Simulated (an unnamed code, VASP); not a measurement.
## Cross-check of Si (amorphous Si) between VASP and the unnamed code

One calculation is typed for both programs; each brings its own data sets. How far apart do they land? Of the first pair: The structure shown is the start of the unnamed-code relaxation below; VASP solves that cell, so the two are compared at the walk's first step.

Main program and level: unnamed code; plane waves, with VASP 6.6.1 beside it; PBE.

## Step 1: Set-up

The cell holds 169 atoms: 169 Si. Its edges and angles: a = 15.530 Å, b = 15.534 Å, c = 15.370 Å, α = 89.8°, β = 89.6°, γ = 88.1°. As first built, before any earlier steps moved the atoms or strained the cell (in the runner's words): 169 atoms (169 Si) placed at random at 2.26 g/cm^3, melted at 2500 K for 20 ps at fixed volume with the modified Tersoff potential (Kumagai, Izumi, Hara and Sakai, Comput. Mater. Sci. 39, 457 (2007)). Quenched from 2500 K to 300 K at 20 K/ps and fixed volume, held 5 ps. The density is a measured one.

## Step 2: unnamed code: relaxation, PBE

The unnamed code runs on its default PAW (the set named soft_2) files.

The two programs are compared at the cell with which this relaxation starts, whose forces are those of its first step.

input.yaml

```yaml
crystal:
  lattice:
    - [15.52788, 0.25166, 0.04874]
    - [0.25166, 15.53205, 0.02779]
    - [0.04874, 0.02779, 15.36989]
  atoms:
    - { symbol: Si, position: [0.94771, 0.86615, 0.33504] }
    - { symbol: Si, position: [0.31643, 0.97114, 0.30202] }
    - { symbol: Si, position: [0.15111, 0.48438, 0.68563] }
    - { symbol: Si, position: [0.72117, 0.79639, 0.49016] }
    - { symbol: Si, position: [0.43808, 0.63262, 0.84988] }
    - { symbol: Si, position: [0.49003, 0.39027, 0.92356] }
    - { symbol: Si, position: [0.60767, 0.01579, 0.47445] }
    - { symbol: Si, position: [0.52756, 0.45487, 0.37925] }
    - { symbol: Si, position: [0.25187, 0.8703, 0.64524] }
    - { symbol: Si, position: [0.19732, 0.264, 0.0388] }
    - { symbol: Si, position: [0.90762, 0.50795, 0.04856] }
    - { symbol: Si, position: [0.61834, 0.68692, 0.68893] }
    - { symbol: Si, position: [0.73747, 0.31241, 0.44951] }
    - { symbol: Si, position: [0.12876, 0.12572, 0.33281] }
    - { symbol: Si, position: [0.9422, 0.64988, 0.10112] }
    - { symbol: Si, position: [0.87412, 0.52744, 0.71106] }
    - { symbol: Si, position: [0.33362, 0.18486, 0.41697] }
    - { symbol: Si, position: [0.34658, 0.02941, 0.44259] }
    - { symbol: Si, position: [0.99164, 0.35355, 0.528] }
    - { symbol: Si, position: [0.47262, 0.74132, 0.95593] }
    - { symbol: Si, position: [0.90159, 0.47211, 0.30464] }
    - { symbol: Si, position: [0.56488, 0.99112, 0.87015] }
    - { symbol: Si, position: [0.77584, 0.43164, 0.88009] }
    - { symbol: Si, position: [0.64567, 0.58042, 0.00015] }
    - { symbol: Si, position: [0.75937, 0.51638, 0.33849] }
    - { symbol: Si, position: [0.93075, 0.49378, 0.56893] }
    - { symbol: Si, position: [0.37847, 0.24791, 0.71658] }
    - { symbol: Si, position: [0.84837, 0.68932, 0.88324] }
    - { symbol: Si, position: [0.13788, 0.88174, 0.45155] }
    - { symbol: Si, position: [0.18261, 0.17165, 0.84243] }
[... 133 atom lines left out ...]
    - { symbol: Si, position: [0.32146, 0.07314, 0.18516] }
    - { symbol: Si, position: [0.72336, 0.94395, 0.26075] }
    - { symbol: Si, position: [0.80086, 0.1669, 0.79398] }
    - { symbol: Si, position: [0.20749, 0.94517, 0.77807] }
    - { symbol: Si, position: [0.59335, 0.12385, 0.35961] }
    - { symbol: Si, position: [0.35893, 0.28201, 0.56343] }
kpoints:
  mp_grid: { grid: [1, 1, 1] }
hamiltonian:
  xc: pbe
scf:
  occupations: { method: gaussian, width: 0.025 }
output:
  forces: true
  eigenvalues: true
  stress: true
relax:
  f_tol: 0.05
  max_steps: 70
```

Command:

```
dft run input.yaml --threads 4 --pin off --max-ram 15872MiB --backend cpu --events-out ev --progress --plain --runs-dir out
```

Numbers of over 12 decimals in the logs are rounded to 6 here.

The program printed:

```text
Warning: output.stress: scf.convergence.dr2_threshold = 1e-7 eV (the SCF's general default) is looser than the 1.08e-8 eV advised for a printed stress (1e-10 eV for each atom of the cell: 169, of which 108 are counted). What an SCF threshold leaves in a stress goes as its square root, and in the free energy as the threshold itself, and one threshold admits the most on a small cell: [figures from the program's tests c [...]
Engine: dft, aarch64-unknown-linux-gnu
Pseudopotentials: kind: paw
Pseudopotential: Si, paw, valence charge 4, recommended cutoff 420 eV (normal), Si.paw
Functional definition: PBE
  parameter kappa = 0.804
  parameter beta = 0.066725
  exchange = pbe_x(kappa = kappa, mu = beta*pi^2/3)
  correlation = pbe_c(beta = beta)
Crystal: 169 atoms, lattice volume = 3705.886 Å³
Basis set: ecut = 420 eV, 72431 PW (Γ), exchange–correlation on 216×216×216 points (8 copies of the dense FFT grid, shifted against one another)
Bands: 507, of which v1, the nominal top of the filled ones, is band 338 counted from 1 (337 counted from 0)
Symmetry: 1 space group operations
Space group: P1 (ITA 1), of the structure as read, at distance tolerance 1.5e-4 Å
k-points: 1
Non-local potential: Si, projectors of the file, l = 0: 2, l = 1: 2, l = 2: 2
PAW form: soft (Blöchl's): semilocal exchange-correlation on the pseudo side does not see the compensation charge
PAW one-centre angular grid: Si, 110 points (default); XC on 64 Gauss nodes
Initial density: superposition of atomic densities (neutral atoms: chi_scale 0, normalization atom), corrected by the library's trained network
Initial wavefunctions: pseudopotential atomic-orbital guess
Functional: x = pbe(κ = 0.804, μ = 0.219515), c = pbe(β = 0.066725)
SCF iter   1: F=—  HF=-107408.346106 eV  |F-HF|=—  |Δ(HF+E_count)|=         —  Δρ=3.38e-3  dr2=1.92e0  ethr=1.77e-3  ⟨swp⟩=6.0  Hψ=2342  notcnv=0  defer=79
preconditioner: auto → Resta (q_TF=auto, 2.055 Å⁻¹)  ε∞=5.7  [insulator: Δε(μ)=0.171 eV  Ē_g=7.342 eV  σ=0.025 eV  W_gap=1.00  n_scr=524 (ndim 8)  ℏωp=15.9 eV  f_vac=0.007  D(μ)=0.00/eV (n_scr^D=0)  ε∞_Penn≈5.7]
SCF iter   2: F=—  HF=-107408.158483 eV  |F-HF|=—  |Δ(HF+E_count)|=   1.88e-1  Δρ=1.74e-3  dr2=2.94e-1  ethr=2.85e-4  ⟨swp⟩=2.0  Hψ=585  notcnv=0  defer=132
SCF iter   3: F=—  HF=-107408.129785 eV  |F-HF|=—  |Δ(HF+E_count)|=   2.87e-2  Δρ=4.34e-4  dr2=1.15e-2  ethr=4.34e-5  ⟨swp⟩=4.0  Hψ=658  notcnv=0  defer=161
SCF iter   4: F=—  HF=-107408.135834 eV  |F-HF|=—  |Δ(HF+E_count)|=   6.05e-3  Δρ=1.28e-4  dr2=2.25e-3  ethr=1.70e-6  ⟨swp⟩=2.0  Hψ=672  notcnv=0  defer=161
SCF iter   5: F=—  HF=-107408.136948 eV  |F-HF|=—  |Δ(HF+E_count)|=   1.11e-3  Δρ=5.17e-5  dr2=4.61e-4  ethr=3.32e-7  ⟨swp⟩=2.0  Hψ=511  notcnv=0  defer=161
SCF iter   6: F=—  HF=-107408.137245 eV  |F-HF|=—  |Δ(HF+E_count)|=   2.96e-4  Δρ=1.85e-5  dr2=6.44e-5  ethr=6.81e-8  ⟨swp⟩=2.0  Hψ=551  notcnv=0  defer=161
SCF iter   7: F=-107408.137300 eV  HF=-107408.137297 eV  |F-HF|=2.59e-6  |Δ(HF+E_count)|=   5.25e-5  Δρ=5.99e-6  dr2=6.12e-6  ethr=9.25e-9  ⟨swp⟩=16.0  Hψ=3049  notcnv=0
SCF 1 converged in 7 iterations: F = -107408.137300 eV  dr2 = 6.12e-6
  greatest PAW one-centre occupation: 0.691 electrons in one spin orbital (limit 2), on the Si atom at site 159 (counted from 0), in its partial waves of l = 0
relax step   1: F+E_penalty+E_count = -107408.13729959 eV  Δ(F+E_penalty+E_count) = +0.000e0 eV  max|allowed force component| = 3.650e-1 eV/Å  Δτ_max = 0.0000 Å  (7 SCF iters, dr2 threshold 6.25e-5 eV, accepted)
Initial density: handed on by an earlier stage of this run
Initial wavefunctions: those handed on with the density
iter 1 solved again at ethr=3.23e-5 eV; its pass at ethr=3.10e-3 eV (dr2=2.18e-1 eV) is discarded
SCF iter   1: F=—  HF=-107408.527631 eV  |F-HF|=—  |Δ(HF+E_count)|=         —  Δρ=2.25e-3  dr2=2.21e-1  ethr=3.23e-5  ⟨swp⟩=2.0  Hψ=1392  notcnv=0  defer=161
[...]
- { symbol: Si, position: [0.790950, 0.837145, 0.622661] }
    - { symbol: Si, position: [0.670957, 0.046298, 0.621854] }
    - { symbol: Si, position: [0.708917, 0.188580, 0.672922] }
    - { symbol: Si, position: [0.663257, 0.973860, 0.991828] }
    - { symbol: Si, position: [0.017144, 0.095928, 0.626634] }
    - { symbol: Si, position: [0.253713, 0.134636, 0.976704] }
    - { symbol: Si, position: [0.288671, 0.632340, 0.900982] }
    - { symbol: Si, position: [0.625028, 0.370180, 0.176419] }
    - { symbol: Si, position: [0.596808, 0.029785, 0.222997] }
    - { symbol: Si, position: [0.942350, 0.236360, 0.615211] }
    - { symbol: Si, position: [0.771065, 0.320835, 0.136397] }
    - { symbol: Si, position: [0.996143, 0.039394, 0.774641] }
    - { symbol: Si, position: [0.466431, 0.964932, 0.517241] }
    - { symbol: Si, position: [0.466180, 0.811086, 0.497993] }
    - { symbol: Si, position: [0.360805, 0.471345, 0.524361] }
    - { symbol: Si, position: [0.929256, 0.640204, 0.779041] }
    - { symbol: Si, position: [0.411180, 0.854690, 0.256005] }
    - { symbol: Si, position: [0.454689, 0.965646, 0.671601] }
    - { symbol: Si, position: [0.795572, 0.933003, 0.923247] }
    - { symbol: Si, position: [0.064108, 0.566867, 0.572235] }
    - { symbol: Si, position: [0.133509, 0.482733, 0.945718] }
    - { symbol: Si, position: [0.623503, 0.365777, 0.553728] }
    - { symbol: Si, position: [0.305906, 0.776872, 0.176575] }
    - { symbol: Si, position: [0.622438, 0.735643, 0.980293] }
[...]
- { symbol: Si, position: [0.765517, 0.841611, 0.148989] }
    - { symbol: Si, position: [0.802927, 0.549399, 0.484541] }
    - { symbol: Si, position: [0.316526, 0.068461, 0.184970] }
    - { symbol: Si, position: [0.723627, 0.940496, 0.263085] }
    - { symbol: Si, position: [0.801785, 0.166935, 0.795131] }
    - { symbol: Si, position: [0.209223, 0.946146, 0.773423] }
    - { symbol: Si, position: [0.593714, 0.118705, 0.358199] }
    - { symbol: Si, position: [0.364040, 0.297748, 0.571250] }
```

It took 14 min on 4 threads of Arm Neoverse V1, shared host; peak memory 4.7 GiB.

The column dr2 measures how far the density is from self-consistency, as an energy; F and HF (Harris–Foulkes) agree once it is small.

## Step 3: VASP: single point, PBE, start cell, pair 1

The same cell, functional, mesh and smearing now go to VASP, with its own data sets.

Lines of VASP's logs that name or quote its potential files are left out.

INCAR

```
SYSTEM = Si
PREC = Accurate
ENCUT = 400
EDIFF = 1E-06
NELM = 120
ISMEAR = 0
SIGMA = 0.025
LREAL = Auto
ALGO = Normal
GGA = PE
NBANDS = 456
LORBIT = 11
LWAVE = .FALSE.
LCHARG = .FALSE.
ISIF = 2
LASPH = .TRUE.
GGA_COMPAT = .FALSE.
EFERMI = MIDGAP
```

POSCAR

```
Si
1.0
   15.5278800000      0.2516600000      0.0487400000
    0.2516600000     15.5320500000      0.0277900000
    0.0487400000      0.0277900000     15.3698900000
Si
169
Direct
    0.9477079128      0.8661502536      0.3350406802
    0.3164297296      0.9711386587      0.3020183795
    0.1511077625      0.4843802675      0.6856310670
    0.7211731254      0.7963912041      0.4901608476
    0.4380811090      0.6326231459      0.8498803394
    0.4900327775      0.3902712585      0.9235570433
    0.6076683347      0.0157924564      0.4744499390
    0.5275570267      0.4548720622      0.3792509885
    0.2518715211      0.8703025581      0.6452380644
    0.1973206014      0.2640001839      0.0387996289
    0.9076191973      0.5079522084      0.0485590104
    0.6183427372      0.6869178578      0.6889296233
    0.7374715121      0.3124131147      0.4495070347
    0.1287581361      0.1257173379      0.3328085395
    0.9421970313      0.6498805081      0.1011209018
    0.8741184728      0.5274422207      0.7110615526
    0.3336228117      0.1848598770      0.4169712319
    0.3465783496      0.0294088971      0.4425920093
    0.9916415204      0.3535509029      0.5280026215
    0.4726174909      0.7413184830      0.9559315898
    0.9015873846      0.4721102918      0.3046369679
    0.5648783351      0.9911223066      0.8701509602
    0.7758417268      0.4316425690      0.8800902366
    0.6456724495      0.5804195784      0.0001496474
    0.7593727575      0.5163831976      0.3384889471
    0.9307519732      0.4937826208      0.5689313931
    0.3784731084      0.2479093027      0.7165805234
    0.8483692952      0.6893200934      0.8832395206
    0.1378805343      0.8817414576      0.4515501482
    0.1826098157      0.1716472283      0.8424282491
[... 133 atom lines left out ...]
    0.3214584460      0.0731427050      0.1851606927
    0.7233592731      0.9439522240      0.2607507950
    0.8008626659      0.1668994190      0.7939827688
    0.2074922628      0.9451720788      0.7780680600
    0.5933523426      0.1238525139      0.3596081784
    0.3589329277      0.2820112734      0.5634307413
```

KPOINTS

```
Automatic mesh
0
Gamma
1 1 1
0 0 0
```

PAW data sets: Si (PBE family, release 64).

Command:

```
export OMP_NUM_THREADS=3
mpirun -np 1 vasp_gam
```

The program printed:

```text
[banner, memory and clock lines left out]
running    1 mpi-ranks, on    1 nodes
[...]
Offloading initialized ...    1 GPUs detected
[...]
LDA part: xc-table for (Slater+PW92), standard interpolation
 POSCAR, INCAR and KPOINTS ok, starting setup
[...]
entering main loop
       N       E                     dE             d eps       ncg     rms          rms(c)
DAV:   1     0.284411207200E+04    0.28441E+04   -0.24753E+05   912   0.105E+03
DAV:   2    -0.520212343337E+03   -0.33643E+04   -0.31553E+04  1144   0.194E+02
DAV:   3    -0.875525384719E+03   -0.35531E+03   -0.34443E+03  1144   0.560E+01
DAV:   4    -0.887271827324E+03   -0.11746E+02   -0.11616E+02  1112   0.122E+01
[...]
DAV:  18    -0.872884321995E+03   -0.28518E-05   -0.16363E-06   728   0.168E-03    0.204E-03
DAV:  19    -0.872884323240E+03   -0.12450E-05   -0.96412E-07   680   0.139E-03    0.745E-04
DAV:  20    -0.872884323379E+03   -0.13919E-06   -0.21413E-07   552   0.661E-04
   1 F= -.87288432E+03 E0= -.87288415E+03  d E =-.349094E-03
```

Parts of OUTCAR (step 3):

```text
  FREE ENERGIE OF THE ION-ELECTRON SYSTEM (eV)
  ---------------------------------------------------
  free  energy   TOTEN  =      -872.8843233794 eV

  energy  without entropy=     -872.8839742858  energy(sigma->0) =     -872.88414883
```

The run ends at a pressure of -4.26 GPa, with forces up to 0.50 eV/Å.

## Step 4: Comparison

Known differences besides the potentials themselves: the cutoff is 420 eV in the unnamed code and 400 eV in VASP (PREC = Accurate, projectors in real space). Total energies have different zeros and are not compared.

Forces on 8 of the 169 atoms, those with the largest forces and the largest differences (eV/Å; atoms numbered as in POSCAR):

| atom | unnamed code x, y, z | VASP x, y, z |
| --- | --- | --- |
| Si21 | -0.297, -0.034, -0.063 | -0.301, -0.033, -0.063 |
| Si77 | 0.177, -0.077, -0.245 | 0.178, -0.077, -0.247 |
| Si97 | -0.254, -0.046, 0.139 | -0.259, -0.048, 0.142 |
| Si100 | -0.225, -0.033, 0.365 | -0.226, -0.036, 0.372 |
| Si123 | -0.219, -0.184, -0.090 | -0.224, -0.185, -0.091 |
| Si142 | 0.237, 0.037, 0.079 | 0.243, 0.039, 0.082 |
| Si160 | 0.355, 0.344, 0.011 | 0.360, 0.348, 0.014 |
| Si161 | -0.215, 0.223, 0.120 | -0.218, 0.226, 0.123 |

The forces differ by 2.1 meV/Å r.m.s., which is 2.0 % of the r.m.s. force of 0.107 eV/Å (both taken over all components).

## Step 5: unnamed code: relaxation, PBE

This run makes the geometry at which the two programs are then compared.

The structure compared here is the end of the unnamed-code relaxation.

This is the run of step 2 again, met here at its other cell.

## Step 6: VASP: single point, PBE, relaxed atoms in a fixed cell, pair 2

The same cell, functional, mesh and smearing now go to VASP, with its own data sets.

Changes to INCAR since step 3:

```diff
@@ -2,3 +2,3 @@
 PREC = Accurate
-ENCUT = 400
+ENCUT = 500
 EDIFF = 1E-06
```

POSCAR

```
Si
1.0
   15.5278800000      0.2516600000      0.0487400000
    0.2516600000     15.5320500000      0.0277900000
    0.0487400000      0.0277900000     15.3698900000
Si
169
Direct
    0.9472200000      0.8676100000      0.3335900000
    0.3145100000      0.9685300000      0.3024000000
    0.1517700000      0.4902800000      0.6847800000
    0.7190100000      0.7952900000      0.4917000000
    0.4388700000      0.6337800000      0.8508700000
    0.4936200000      0.3892000000      0.9290500000
    0.6057000000      0.0134200000      0.4749700000
    0.5257300000      0.4569500000      0.3841900000
    0.2512200000      0.8705200000      0.6376900000
    0.1996100000      0.2650100000      0.0371800000
    0.9093200000      0.5072900000      0.0508100000
    0.6158900000      0.6883600000      0.6857400000
    0.7369400000      0.3102700000      0.4441400000
    0.1303000000      0.1269400000      0.3320400000
    0.9434700000      0.6496900000      0.1025900000
    0.8687300000      0.5230200000      0.7094800000
    0.3330100000      0.1797400000      0.4047600000
    0.3458300000      0.0279400000      0.4410200000
    0.9883900000      0.3544500000      0.5265100000
    0.4730000000      0.7405800000      0.9570400000
    0.8979200000      0.4697000000      0.3029700000
    0.5637500000      0.9884100000      0.8707600000
    0.7738900000      0.4337700000      0.8828100000
    0.6443700000      0.5823300000      0.0025600000
    0.7599700000      0.5168300000      0.3395500000
    0.9300600000      0.4951000000      0.5687200000
    0.3813500000      0.2513300000      0.7212600000
    0.8459300000      0.6888300000      0.8961900000
    0.1357400000      0.9027100000      0.4616400000
    0.1842300000      0.1721500000      0.8423800000
[... 133 atom lines left out ...]
    0.3165300000      0.0684600000      0.1849700000
    0.7236300000      0.9405000000      0.2630900000
    0.8017800000      0.1669400000      0.7951300000
    0.2092200000      0.9461500000      0.7734200000
    0.5937100000      0.1187000000      0.3582000000
    0.3640400000      0.2977500000      0.5712500000
```

KPOINTS is that of step 3.

The program printed:

```text
[... set-up lines as in an earlier step ...]
 entering main loop
       N       E                     dE             d eps       ncg     rms          rms(c)
DAV:   1     0.317995220478E+04    0.31800E+04   -0.28277E+05   912   0.126E+03
DAV:   2    -0.477696993247E+03   -0.36576E+04   -0.34374E+04  1136   0.208E+02
DAV:   3    -0.875396226485E+03   -0.39770E+03   -0.38611E+03  1152   0.600E+01
DAV:   4    -0.889228421700E+03   -0.13832E+02   -0.13657E+02  1136   0.130E+01
[...]
DAV:  18    -0.873587602977E+03   -0.62464E-05   -0.49043E-06   984   0.275E-03    0.328E-03
DAV:  19    -0.873587604909E+03   -0.19317E-05   -0.14105E-06   656   0.169E-03    0.154E-03
DAV:  20    -0.873587605296E+03   -0.38738E-06   -0.46404E-07   640   0.106E-03
   1 F= -.87358761E+03 E0= -.87358760E+03  d E =-.788864E-05
```

OUTCAR, selected parts (step 6):

```text
  FREE ENERGIE OF THE ION-ELECTRON SYSTEM (eV)
  ---------------------------------------------------
  free  energy   TOTEN  =      -873.5876052965 eV

  energy  without entropy=     -873.5875974078  energy(sigma->0) =     -873.58760135
```

The run ends at a pressure of -3.41 GPa, with forces up to 0.014 eV/Å.

## Step 7: Comparison

What differs besides the data sets and the points named for the pairs above, as far as they apply: the cutoff is 420 eV in the unnamed code and 500 eV in VASP (PREC = Accurate, projectors in real space). Total energies have different zeros and are not compared.

Both answers:

| quantity | unnamed code | VASP | difference |
| --- | --- | --- | --- |
| pressure (GPa) | -3.35 | -3.41 | +0.06 |
| gap on the k mesh (eV) | 0.143 | 0.143 | 0.000 |

The largest component of a force difference here is 10 meV/Å. A gap on the mesh is an upper bound, since the band edges may lie between its points.

## Step 8: Summary of results

```json
{
 "r.m.s. force difference (single point, PBE, start cell, pair 1)": "2.1 meV/Å",
 "difference in gap on the k mesh (single point, PBE, relaxed atoms in a fixed cell, pair 2)": "2.7e-4 eV"
}
```

What this shows: The r.m.s. force difference is 2.1 meV/Å (single point, PBE, start cell, pair 1), within the 12 meV/Å picked in this series as the mark of a large difference. How closely two codes agree says nothing of how well the functional describes the real material.

[Lines on the potential files, build, host, timing and source positions are cut from VASP's logs without a mark.]

[Logs are printed without paths, hosts, clocks, repeated set-up lines and the standing remarks that a program may print on its own settings, such as how far it seeks lower states.]

[Hosts, paths, dates, database ids (printed as entryN), source tags and the programs' standing remarks are cut or masked in the printed files.]

[VASP runs that did not converge can be left out without a line of their own.]
